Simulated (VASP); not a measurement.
# Sr (Strontium): energy above the lowest point against volume scale, fitted and tested on a withheld row

System: Sr (Strontium), 1 Sr in the cell, space group Fm-3m. From the study “Sr (Strontium) with PBE + D3(BJ): from relaxation to properties”.

Method: PBE with D3(BJ); plane waves and PAW (Sr_sv) (VASP 6.6.1). Settings shared by all rows: PAW datasets (Sr_sv), PAW release PBE 64, 8×8×8 k-mesh, ENCUT 400 eV, ISMEAR 1, SIGMA 0.2 eV. Semilocal functionals usually underestimate gaps. The k-sampling is coarse for a metal, so the Fermi level, pressures and the shape of the cell carry errors. All values are for a static lattice at zero temperature.

The table, with one value held back:

```
volume scale  energy above the lowest point (meV/atom)
        0.94                                      7.75
        0.96                                      3.24
        0.98                                      0.72
           1                                      0.00
        1.02                                      0.91
        1.04                                      3.26
        1.06                                         ?
```

Choose a law, fit it, and give the withheld energy above the lowest point (volume scale = 1.06).

**Law.** Energy against volume follows the Birch–Murnaghan form, which is a polynomial in the Eulerian strain: third order, a cubic in t = (V/1)^(−2/3) − 1. In symbols, E = c0 + c1 t + c2 t² + c3 t³, with energy above the lowest point in meV/atom.

**Fit.** Least squares on 6 rows gives c0 = 0.0041988, c1 = -9.0027, c2 = 4557.1 and c3 = 589.977.

```
volume scale          t  computed    fit  computed − fit
        0.94   0.042113      7.75  7.751          -0.001
        0.96   0.027588      3.24  3.237           0.003
        0.98    0.01356      0.72  0.721          -0.001
           1          0      0.00  0.004          -0.004
        1.02  -0.013115      0.91  0.905           0.005
        1.04  -0.025808      3.26  3.262          -0.002
```

The slope vanishes at t = 9.88e-4, so the minimum lies at V = 1 × (1 + t)^(−3/2) = 0.9985.

**Prediction.** At volume scale = 1.06, t = -0.038101, so the law predicts 6.930 meV/atom. The computed value is 6.95 meV/atom, 0.020 above the prediction. The row lies beyond the fitted rows, so this is an extrapolation. The miss is 6.2 times the rms residual of the fit, 0.003.

Measured cost of this study's runs, whether or not they are used above (VASP, SCF, PBE+D3(BJ), Sr, 1 atom, k-mesh 8×8×8, cutoff 400 eV): 7 runs, 10 to 11 s each, on 2 MPI ranks of AMD EPYC 7R43 (Zen 3), shared host.

[Lines on the potential files, build, host, timing and source positions are cut from VASP's logs without a mark.]

[Logs are printed without paths, hosts, clocks, repeated set-up lines and the standing remarks that a program may print on its own settings, such as how far it seeks lower states.]

[Hosts, paths, dates, database ids (printed as entryN), source tags and the programs' standing remarks are cut or masked in the printed files.]

[A measured line is paired with the nearest computed mode of its activity, which favours agreement.]

[In band tables of VASP the shares of atoms and orbitals are scaled to a sum of 1 inside the atoms' spheres.]
